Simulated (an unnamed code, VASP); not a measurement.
# Cross-check of BiBrO between VASP and the unnamed code, part 2 of 2

Aim: how closely do two programs agree when they are given the same cell, functional and k mesh?

VASP 6.6.1 and the unnamed code.

So far: Starting point; VASP: band structure, HSEsol.

The database entry behind the starting cell differs from later determinations by our own check (0.1 to 0.3 % short, probably kX units), so it need not match the best structure at ambient conditions.

## (3) the unnamed code: band structure, HSEsol

Level of this step: the unnamed code beside VASP: Kohn-Sham DFT, plane waves, HSEsol (unnamed code).

The unnamed code runs on its default PAW (the set named soft_2) files.

The same cell, functional, mesh and smearing now go to the unnamed code, which takes its cutoff from its data sets.

File input.yaml:

```yaml
crystal:
  lattice:
    - [3.916, 0.0, 0.0]
    - [0.0, 3.916, 0.0]
    - [0.0, 0.0, 8.077]
  atoms:
    - { symbol: Bi, position: [0.0, 0.5, 0.154] }
    - { symbol: Bi, position: [0.5, 0.0, 0.846] }
    - { symbol: Br, position: [0.0, 0.5, 0.653] }
    - { symbol: Br, position: [0.5, 0.0, 0.347] }
    - { symbol: O, position: [0.0, 0.0, 0.0] }
    - { symbol: O, position: [0.5, 0.5, 0.0] }
hamiltonian:
  xc:
    exchange: hjs_pbesol
    correlation: pbesol
    exx: { coeff: 0.25, omega: 0.2 }
  pseudopotentials: { kind: paw }
kpoints:
  mp_grid: { grid: [4, 4, 2] }
  band_path:
    path:
      - [0.0, 0.0, 0.0]
      - [0.0, 0.4, 0.0]
      - [0.3, 0.5, 0.0]
      - [0.3, 0.3, 0.0]
      - [0.0, 0.0, 0.1]
      - [0.0, 0.0, 0.5]
      - [0.0, 0.4, 0.5]
      - [0.3, 0.5, 0.5]
      - [0.3, 0.3, 0.5]
      - [0.0, 0.5, 0.1]
      - [0.5, 0.5, 0.0]
      - [0.5, 0.5, 0.5]
    npoints: 1
scf:
  occupations: { method: gaussian, width: 0.02 }
  n_extra_bands: 9
output:
  forces: true
  stress: true
  eigenvalues: true
```

Command:

```
> dft run input.yaml --threads 4 --pin off --max-ram 9216MiB --backend cpu --events-out ev --progress --plain --runs-dir out
```

Numbers of over 12 decimals in the logs are rounded to 6 here.

The log of the run:

```text
Warning: output.stress: scf.convergence.dr2_threshold = 1e-7 eV (the SCF's general default) is looser than the 6e-10 eV advised for a printed stress (1e-10 eV for each atom of the cell: 6). What an SCF threshold leaves in a stress goes as its square root, and in the free energy as the threshold itself, and one threshold admits the most on a small cell: [figures from the program's tests cut] Set scf.convergence.dr2_threshold to 6e-10 eV or tighter. The threshold is an SCF's pass mark: one that does not reach it within its budget of iterations ends unconverged, or closes short of it on a stop that the run arms, and scf.convergence.dr2_threshold's page says what that costs each kind of run
Warning: output.stress: scf.exx.energy_threshold = 1e-6 eV is looser than the 6e-8 eV advised for a stress under a hybrid functional (1e-8 eV for each atom of the cell: 6). Every SCF of the exchange loop can meet its threshold on dr2 while the loop round them stops early: no threshold on dr2 bounds what that leaves in the stress. Set scf.exx.energy_threshold to 6e-8 eV or tighter. The threshold is the loop's pass mark: a loop that does not reach it within its budget of cycles ends unconverged, and scf.exx.energy_threshold's page has the law
scf.n_extra_bands = 9 over 28 filled bands (N_el = 56.0): the run solves 37 bands
Engine: dft, aarch64-unknown-linux-gnu
Pseudopotentials: kind: paw
Pseudopotential: Bi, paw, valence charge 15, recommended cutoff 420 eV (normal), Bi.paw
Pseudopotential: Br, paw, valence charge 7, recommended cutoff 420 eV (normal), Br.paw
Pseudopotential: O, paw, valence charge 6, recommended cutoff 420 eV (normal), O.paw
Functional definition: unnamed
  parameter a_1 = 0.25
  parameter omega_1 = 0.2/angstrom
  exchange = pbe_x(mu = 0.123457) + (-a_1)*hjs_pbesol_x_sr(omega_1) + a_1*exact_x_sr(omega_1)
  correlation = pbe_c(beta = 0.046)
Crystal: 6 atoms, lattice volume = 123.861 Å³
Basis set: ecut = 420 eV, 2419 PW (Γ), exchange–correlation on 54×54×108 points (8 copies of the dense FFT grid, shifted against one another)
Bands: 37, of which v1, the nominal top of the filled ones, is band 28 counted from 1 (27 counted from 0)
Symmetry: 16 space group operations
Space group: P4/nmm (ITA 129), of the structure as read, at distance tolerance 5.0e-5 Å
k-points: 12 of 32
Non-local potential: Bi, projectors of the file, l = 0: 2, l = 1: 2, l = 2: 2, l = 3: 2
Non-local potential: Br, projectors of the file, l = 0: 2, l = 1: 2, l = 2: 2
Non-local potential: O, projectors of the file, l = 0: 2, l = 1: 2, l = 2: 1
PAW form: soft (Blöchl's): semilocal exchange-correlation on the pseudo side does not see the compensation charge
PAW frozen core: Bi, regenerated for the run's functional, and the local potential with it (the file was generated under x = pbe(κ = 0.804, μ = 0.219515), c = pbe(β = 0.066725))
PAW frozen core: Br, regenerated for the run's functional, and the local potential with it (the file was generated under x = pbe(κ = 0.804, μ = 0.219515), c = pbe(β = 0.066725))
PAW frozen core: O, regenerated for the run's functional, and the local potential with it (the file was generated under x = pbe(κ = 0.804, μ = 0.219515), c = pbe(β = 0.066725))
PAW one-centre angular grid: Bi, 590 points (default); XC on 64 Gauss nodes
PAW one-centre angular grid: Br, 110 points (default); XC on 64 Gauss nodes
PAW one-centre angular grid: O, 110 points (default); XC on 64 Gauss nodes
Initial density: superposition of atomic densities (neutral atoms: chi_scale 0, normalization atom), corrected by the library's trained network
Initial wavefunctions: pseudopotential atomic-orbital guess
Functional: x = pbesol(κ = 0.804, μ = 0.123457), c = pbesol(β = 0.046), warm-up for x = hjs_pbesol + 0.25 (exact − hjs_pbesol) at short range (ω = 0.2 Å⁻¹), c = pbesol(β = 0.046)
SCF iter   1: F=—  HF=-31080.593487 eV  |F-HF|=—  |Δ(HF+E_count)|=         —  Δρ=1.04e-2  dr2=1.27e-1  ethr=1.77e-3  ⟨swp⟩=14.6  Hψ=2133  notcnv=0
preconditioner: auto → none  [insulator: Δε(μ)=2.076 eV  Ē_g=17.796 eV  σ=0.020 eV  W_gap=1.00  n_scr=30 (ndim 8)  ℏωp=25.0 eV  f_vac=0.002  D(μ)=0.00/eV (n_scr^D=0)]
SCF iter   2: F=—  HF=-31080.566674 eV  |F-HF|=—  |Δ(HF+E_count)|=   2.68e-2  Δρ=2.96e-3  dr2=1.54e-2  ethr=2.27e-4  ⟨swp⟩=4.4  Hψ=1041  notcnv=0  defer=1
iter 3 solved again at ethr=2.56e-6 eV; its pass at ethr=2.75e-5 eV (dr2=1.43e-3 eV) is discarded
SCF iter   3: F=—  HF=-31080.564650 eV  |F-HF|=—  |Δ(HF+E_count)|=   2.02e-3  Δρ=8.47e-4  dr2=1.39e-3  ethr=2.56e-6  ⟨swp⟩=3.0  Hψ=1983  notcnv=0
SCF iter   4: F=-31080.564304 eV  HF=-31080.564336 eV  |F-HF|=3.17e-5  |Δ(HF+E_count)|=   3.15e-4  Δρ=3.91e-4  dr2=1.26e-4  ethr=2.48e-6  ⟨swp⟩=3.6  Hψ=950  notcnv=0
SCF 1 stopped early in 4 iterations: F = -31080.564304 eV  dr2 = 1.26e-4
  greatest PAW one-centre occupation: 0.991 electrons in one spin orbital (limit 2), on the Bi atom at site 1 (counted from 0), in its partial waves of l = 2
Initial density: handed on by an earlier stage of this run
Initial wavefunctions: those handed on with the density
Functional: x = hjs_pbesol + 0.25 (exact − hjs_pbesol) at short range (ω = 0.2 Å⁻¹), c = pbesol(β = 0.046)
[...]
SCF iter   5: F=—  HF=-31200.528293 eV  |F-HF|=—  |Δ(HF+E_count)|=   4.62e-3  Δρ=1.06e-3  dr2=4.19e-3  ethr=2.24e-6  ⟨swp⟩=3.8  Hψ=1297  notcnv=0  defer=1
SCF iter   6: F=—  HF=-31200.527544 eV  |F-HF|=—  |Δ(HF+E_count)|=   7.49e-4  Δρ=2.12e-4  dr2=1.97e-4  ethr=2.24e-6  ⟨swp⟩=3.2  Hψ=1015  notcnv=0
SCF iter   7: F=—  HF=-31200.527792 eV  |F-HF|=—  |Δ(HF+E_count)|=   2.48e-4  Δρ=1.32e-4  dr2=5.14e-5  ethr=2.90e-7  ⟨swp⟩=3.6  Hψ=1112  notcnv=0
SCF iter   8: F=-31200.527782 eV  HF=-31200.527782 eV  |F-HF|=8.69e-7  |Δ(HF+E_count)|=   9.93e-6  Δρ=2.49e-5  dr2=3.88e-6  ethr=8.15e-8  ⟨swp⟩=2.8  Hψ=794  notcnv=0
SCF 2 stopped early in 8 iterations: F = -31200.527782 eV  dr2 = 3.88e-6
  Residual-converged pass: ⟨swp⟩=5.0  Hψ=1472  notcnv=0  max |occ|·‖R‖ = 6.5e-6 eV (tolerance 6.7e-6 eV)  dr2=3.68e-6  dr2_onsite=3.03e-8  max |Δocc| = 0.0e0
hybrid outer 1: dexx = +2.332e-2 eV, tail = 7.33e-5 eV
Exchange kernel: α = 0.2500, screened, ω = 0.2000 Å⁻¹, Wigner–Seitz truncation, v(0) = 1112.1617 eV·Å³, q-mesh 4×4×2, nearest image of the exchange supercell L = 15.66 Å, pair-density grid 24×24×40, without the augmentation charges, whose exchange is taken in its separable form by FFT convolution over the k-point mesh (sized by the pseudopotential files, 27×27×54 at the most), smooth part of the exact exchange by density-matrix convolution
Frozen-core exchange: fock
SCF iter   1: F=—  HF=-31200.527564 eV  |F-HF|=—  |Δ(HF+E_count)|=         —  Δρ=9.15e-5  dr2=1.85e-5  ethr=6.54e-7  ⟨swp⟩=4.9  Hψ=1013  notcnv=0
preconditioner: auto → none  [insulator: Δε(μ)=3.117 eV  Ē_g=19.977 eV  σ=0.020 eV  W_gap=1.00  n_scr=30 (ndim 8)  ℏωp=25.0 eV  f_vac=0.003  D(μ)=0.00/eV (n_scr^D=0)]
SCF iter   2: F=—  HF=-31200.527562 eV  |F-HF|=—  |Δ(HF+E_count)|=   1.79e-6  Δρ=1.99e-5  dr2=3.92e-7  ethr=2.97e-8  ⟨swp⟩=3.2  Hψ=953  notcnv=0
SCF iter   3: F=—  HF=-31200.527563 eV  |F-HF|=—  |Δ(HF+E_count)|=   1.10e-6  Δρ=1.38e-5  dr2=2.16e-7  ethr=3.30e-10  ⟨swp⟩=4.5  Hψ=1492  notcnv=0  defer=1
SCF iter   4: F=—  HF=-31200.527563 eV  |F-HF|=—  |Δ(HF+E_count)|=   5.12e-8  Δρ=1.94e-6  dr2=6.36e-9  ethr=3.30e-10  ⟨swp⟩=3.0  Hψ=851  notcnv=0
SCF iter   5: F=-31200.527563 eV  HF=-31200.527563 eV  |F-HF|=6.73e-10  |Δ(HF+E_count)|=   1.50e-8  Δρ=8.62e-7  dr2=9.37e-10  ethr=8.70e-12  ⟨swp⟩=5.1  Hψ=1149  notcnv=0  defer=1
SCF 3 converged in 5 iterations: F = -31200.527563 eV  dr2 = 9.37e-10
  Residual-converged pass: ⟨swp⟩=3.8  Hψ=1135  notcnv=0  max |occ|·‖R‖ = 7.4e-7 eV (tolerance 7.7e-7 eV)  dr2=9.32e-10  dr2_onsite=1.41e-10  max |Δocc| = 0.0e0
hybrid outer 2: dexx = +1.139e-6 eV, tail = 2.30e-8 eV, Δε = 4.53e-3 eV (about 9.66e-5 eV left of the loop's levels), ΔF = 1.55e-2 eV/Å (tail 1.53e-3)
Exchange kernel: α = 0.2500, screened, ω = 0.2000 Å⁻¹, Wigner–Seitz truncation, v(0) = 1112.1617 eV·Å³, q-mesh 4×4×2, nearest image of the exchange supercell L = 15.66 Å, pair-density grid 24×24×40, without the augmentation charges, whose exchange is taken in its separable form by FFT convolution over the k-point mesh (sized by the pseudopotential files, 27×27×54 at the most), smooth part of the exact exchange by density-matrix convolution
Frozen-core exchange: fock
SCF iter   1: F=—  HF=-31200.527563 eV  |F-HF|=—  |Δ(HF+E_count)|=         —  Δρ=1.33e-6  dr2=2.35e-9  ethr=2.06e-10  ⟨swp⟩=7.5  Hψ=1106  notcnv=0
SCF iter   2: F=-31200.527563 eV  HF=-31200.527563 eV  |F-HF|=9.82e-11  |Δ(HF+E_count)|=  1.06e-10  Δρ=3.86e-7  dr2=2.32e-10  ethr=2.96e-12  ⟨swp⟩=4.0  Hψ=1176  notcnv=0
SCF 4 converged in 2 iterations: F = -31200.527563 eV  dr2 = 2.32e-10
  Residual-converged pass: ⟨swp⟩=3.3  Hψ=951  notcnv=0  max |occ|·‖R‖ = 8.1e-7 eV (tolerance 8.2e-7 eV)  dr2=2.34e-10  dr2_onsite=1.63e-11  max |Δocc| = 0.0e0
hybrid outer 3: dexx = +4.092e-10 eV, tail = 5.00e-10 eV, Δε = 4.38e-5 eV (about 8.33e-6 eV left of the loop's levels), ΔF = 1.52e-4 eV/Å (tail 2.06e-4)
NSCF: frozen V_eff on 12 k-points
hybrid SCF converged: 3 outer / 15 inner (+4 warm-up), last move |dexx| = 4.09e-10 eV, tail = 5.00e-10 eV
Stability not checked: this state was not tested for a lower state beside it, because the functional holds exact exchange (a hybrid, or Hartree-Fock), whose exchange loop this test does not read (fock_operator; see scf.lower_state_search)
Free energy (F): -31200.527563 eV
Frozen-core exchange: fock
Harris-Foulkes:  -31200.527563 eV  (|F-HF|=9.82e-11)
Internal energy: -31200.527563 eV  (E = F + TS)
E sigma→0 (E₀):  -31200.527563 eV
Fermi energy:    8.267369 eV
--- Per-component energies (eV) ---
  E_band       = -324.544693
  E_kinetic    = 1217.274570
  E_local      = -5442.435761  (includes V_loc(G=0)·N_el)
  E_nonlocal   = 1372.404894
  E_hartree    = 1991.278412
  E_xc         = -772.603327
  E_vxc        = -547.054347  (∫ρ·V_xc dr)
  E_exx        = -135.621108  (= α·E_x^exact, valence–valence)
  E_paw        = -25914.307093  (= ΣΔE_a)
  E_vpaw       = -636.052696  (= ΣTr[D̂ρ^β])
  E_aug_tail   = 0.003948  (compensation charges beyond the density's cutoff)
  E_ewald      = -3516.430001
  E_core_change = -0.092098  (= ΣΔE_core)
  E_smearing   = -0.000000  (= −TS)
  E_closure    = 0.000000  (closes the sum)
  Σ components = -31200.527563   (vs F -31200.527563, Δ=-3.64e-12)
--- Forces (eV/Å), atoms counted from 1 ---
  atom   1  Bi    -0.00000000     0.00000000    -0.28529350
  atom   2  Bi     0.00000000     0.00000000     0.28529350
  atom   3  Br     0.00000000     0.00000000     0.22187864
  atom   4  Br    -0.00000000     0.00000000    -0.22187864
  atom   5  O      0.00000000     0.00000000    -0.00000000
  atom   6  O     -0.00000000     0.00000000     0.00000000
  max |Σ_I F_I| component: 2.78e-17 eV/Å
--- Stress (GPa, compression-positive) ---
       -2.326581       0.000000      -0.000000
        0.000000      -2.326581      -0.000000
       -0.000000      -0.000000      -1.690986
  P = ⅓ Tr σ = -2.1147 GPa (-21.147 kbar)
--- Band table (eV; the first three rows and the last of 12) ---
  k-point 0: bands = [... 24 lower, 5.6084, 5.9203, 5.9203, 6.1015, 10.0685, 10.9969, 12.7936, 12.7936, ... 5 higher]
  k-point 1: bands = [... 24 lower, 5.6352, 6.2382, 6.2382, 6.6314, 9.8256, 10.2300, 12.6121, 12.6121, ... 5 higher]
  k-point 2: bands = [... 24 lower, 6.0855, 6.2455, 6.3463, 6.6563, 11.7162, 12.0037, 12.0235, 12.5370, ... 5 higher]
  k-point 11: bands = [... 24 lower, 5.3886, 5.3886, 5.5126, 5.5126, 11.7899, 11.7899, 13.2702, 13.2702, ... 5 higher]
```

Elapsed: 69 s, on 4 threads of Arm Neoverse V1, shared host; peak memory 1.6 GiB.

## (4) Comparison

Known differences besides the PAW data sets themselves: exact exchange at q = 0 is treated differently, which shows on coarse meshes; VASP keeps PBE cores, the unnamed code makes them for the functional; the cutoff is 420 eV in the unnamed code and 520 eV in VASP; VASP takes a coarser grid for exact exchange (PRECFOCK = Fast). Total energies have different zeros and are not compared.

Both answers:

```csv
quantity,unnamed code,VASP,difference
gap over the path points (eV),2.960,2.966,-0.006
```

Forces (eV/Å; atoms numbered as in POSCAR):

```csv
atom,"unnamed code x, y, z","VASP x, y, z"
Bi1,"0.000, 0.000, -0.285","0.000, 0.000, -0.215"
Bi2,"0.000, 0.000, 0.285","0.000, 0.000, 0.215"
Br3,"0.000, 0.000, 0.222","0.000, 0.000, 0.220"
Br4,"0.000, 0.000, -0.222","0.000, 0.000, -0.220"
O5,"0.000, 0.000, 0.000","0.000, 0.000, 0.000"
O6,"0.000, 0.000, 0.000","0.000, 0.000, 0.000"
```

Levels at points of the path, from each program's valence-band top (eV; 4 filled, then empty):

```csv
k (reciprocal lattice),unnamed code,VASP
0.000 0.000 0.000,-1.26 -0.95 -0.95 -0.76 3.20 4.13 5.93,-1.25 -0.94 -0.94 -0.77 3.20 4.13 5.94
0.000 0.400 0.000,-0.81 -0.67 -0.31 -0.11 5.04 5.57 5.62,-0.81 -0.67 -0.30 -0.11 5.05 5.58 5.64
0.300 0.500 0.000,-1.27 -1.27 -1.14 -1.14 4.72 4.72 6.02,-1.26 -1.26 -1.13 -1.13 4.73 4.73 6.03
0.300 0.300 0.000,-1.19 -0.99 -0.80 -0.68 4.43 5.39 5.55,-1.19 -0.98 -0.80 -0.68 4.44 5.40 5.55
0.000 0.000 0.100,-1.30 -0.90 -0.90 -0.71 3.17 4.06 5.91,-1.29 -0.89 -0.89 -0.72 3.17 4.06 5.92
0.000 0.000 0.500,-1.23 -0.63 -0.63 -0.23 2.96 3.36 5.75,-1.22 -0.62 -0.62 -0.24 2.97 3.35 5.76
0.000 0.400 0.500,-0.90 -0.59 -0.51 0.00 5.01 5.39 5.78,-0.90 -0.59 -0.51 0.00 5.02 5.40 5.79
0.300 0.500 0.500,-1.51 -1.51 -0.84 -0.84 4.55 4.55 6.53,-1.50 -1.50 -0.84 -0.84 4.56 4.56 6.53
0.300 0.300 0.500,-1.58 -1.45 -0.68 -0.35 3.77 5.59 5.88,-1.57 -1.45 -0.68 -0.35 3.78 5.60 5.89
0.000 0.500 0.100,-0.70 -0.70 -0.18 -0.18 5.25 5.25 5.85,-0.70 -0.70 -0.18 -0.18 5.26 5.26 5.87
```

The forces differ by 23 meV/Å r.m.s., which is 22.8 % of the r.m.s. force of 0.10 eV/Å (both taken over all components). Among the levels compared (up to four filled and three empty ones at each point), filled levels agree within 14 meV and empty ones within 16 meV.

## (5) Further runs

The difference is large enough to ask for its cause, so further runs change the set-up of one program at a time, as the table lists.

| run | r.m.s. force difference (meV/Å) |
| --- | --- |
| as above | 23 |
| cores kept as stored, as VASP does, whose cores stay as stored | 22 |

The further unnamed-code run took 67 s on 4 threads of Arm Neoverse V1, shared host.

## (6) What came out

```
r.m.s. force difference (band structure, HSEsol) : 23 meV/Å
```

The r.m.s. force difference is 23 meV/Å (band structure, HSEsol), beyond the 12 meV/Å picked in this series as the mark of a large difference. For band structure, HSEsol: no further run halves the r.m.s. force difference; only the unnamed code's side was varied. 2 further runs on this material are not shown. How closely two codes agree says nothing of how well the functional describes the real material.

[Lines on the potential files, build, host, timing and source positions are cut from VASP's logs without a mark.]

[Logs are printed without paths, hosts, clocks, repeated set-up lines and the standing remarks that a program may print on its own settings, such as how far it seeks lower states.]

[Hosts, paths, dates, database ids (printed as entryN), source tags and the programs' standing remarks are cut or masked in the printed files.]
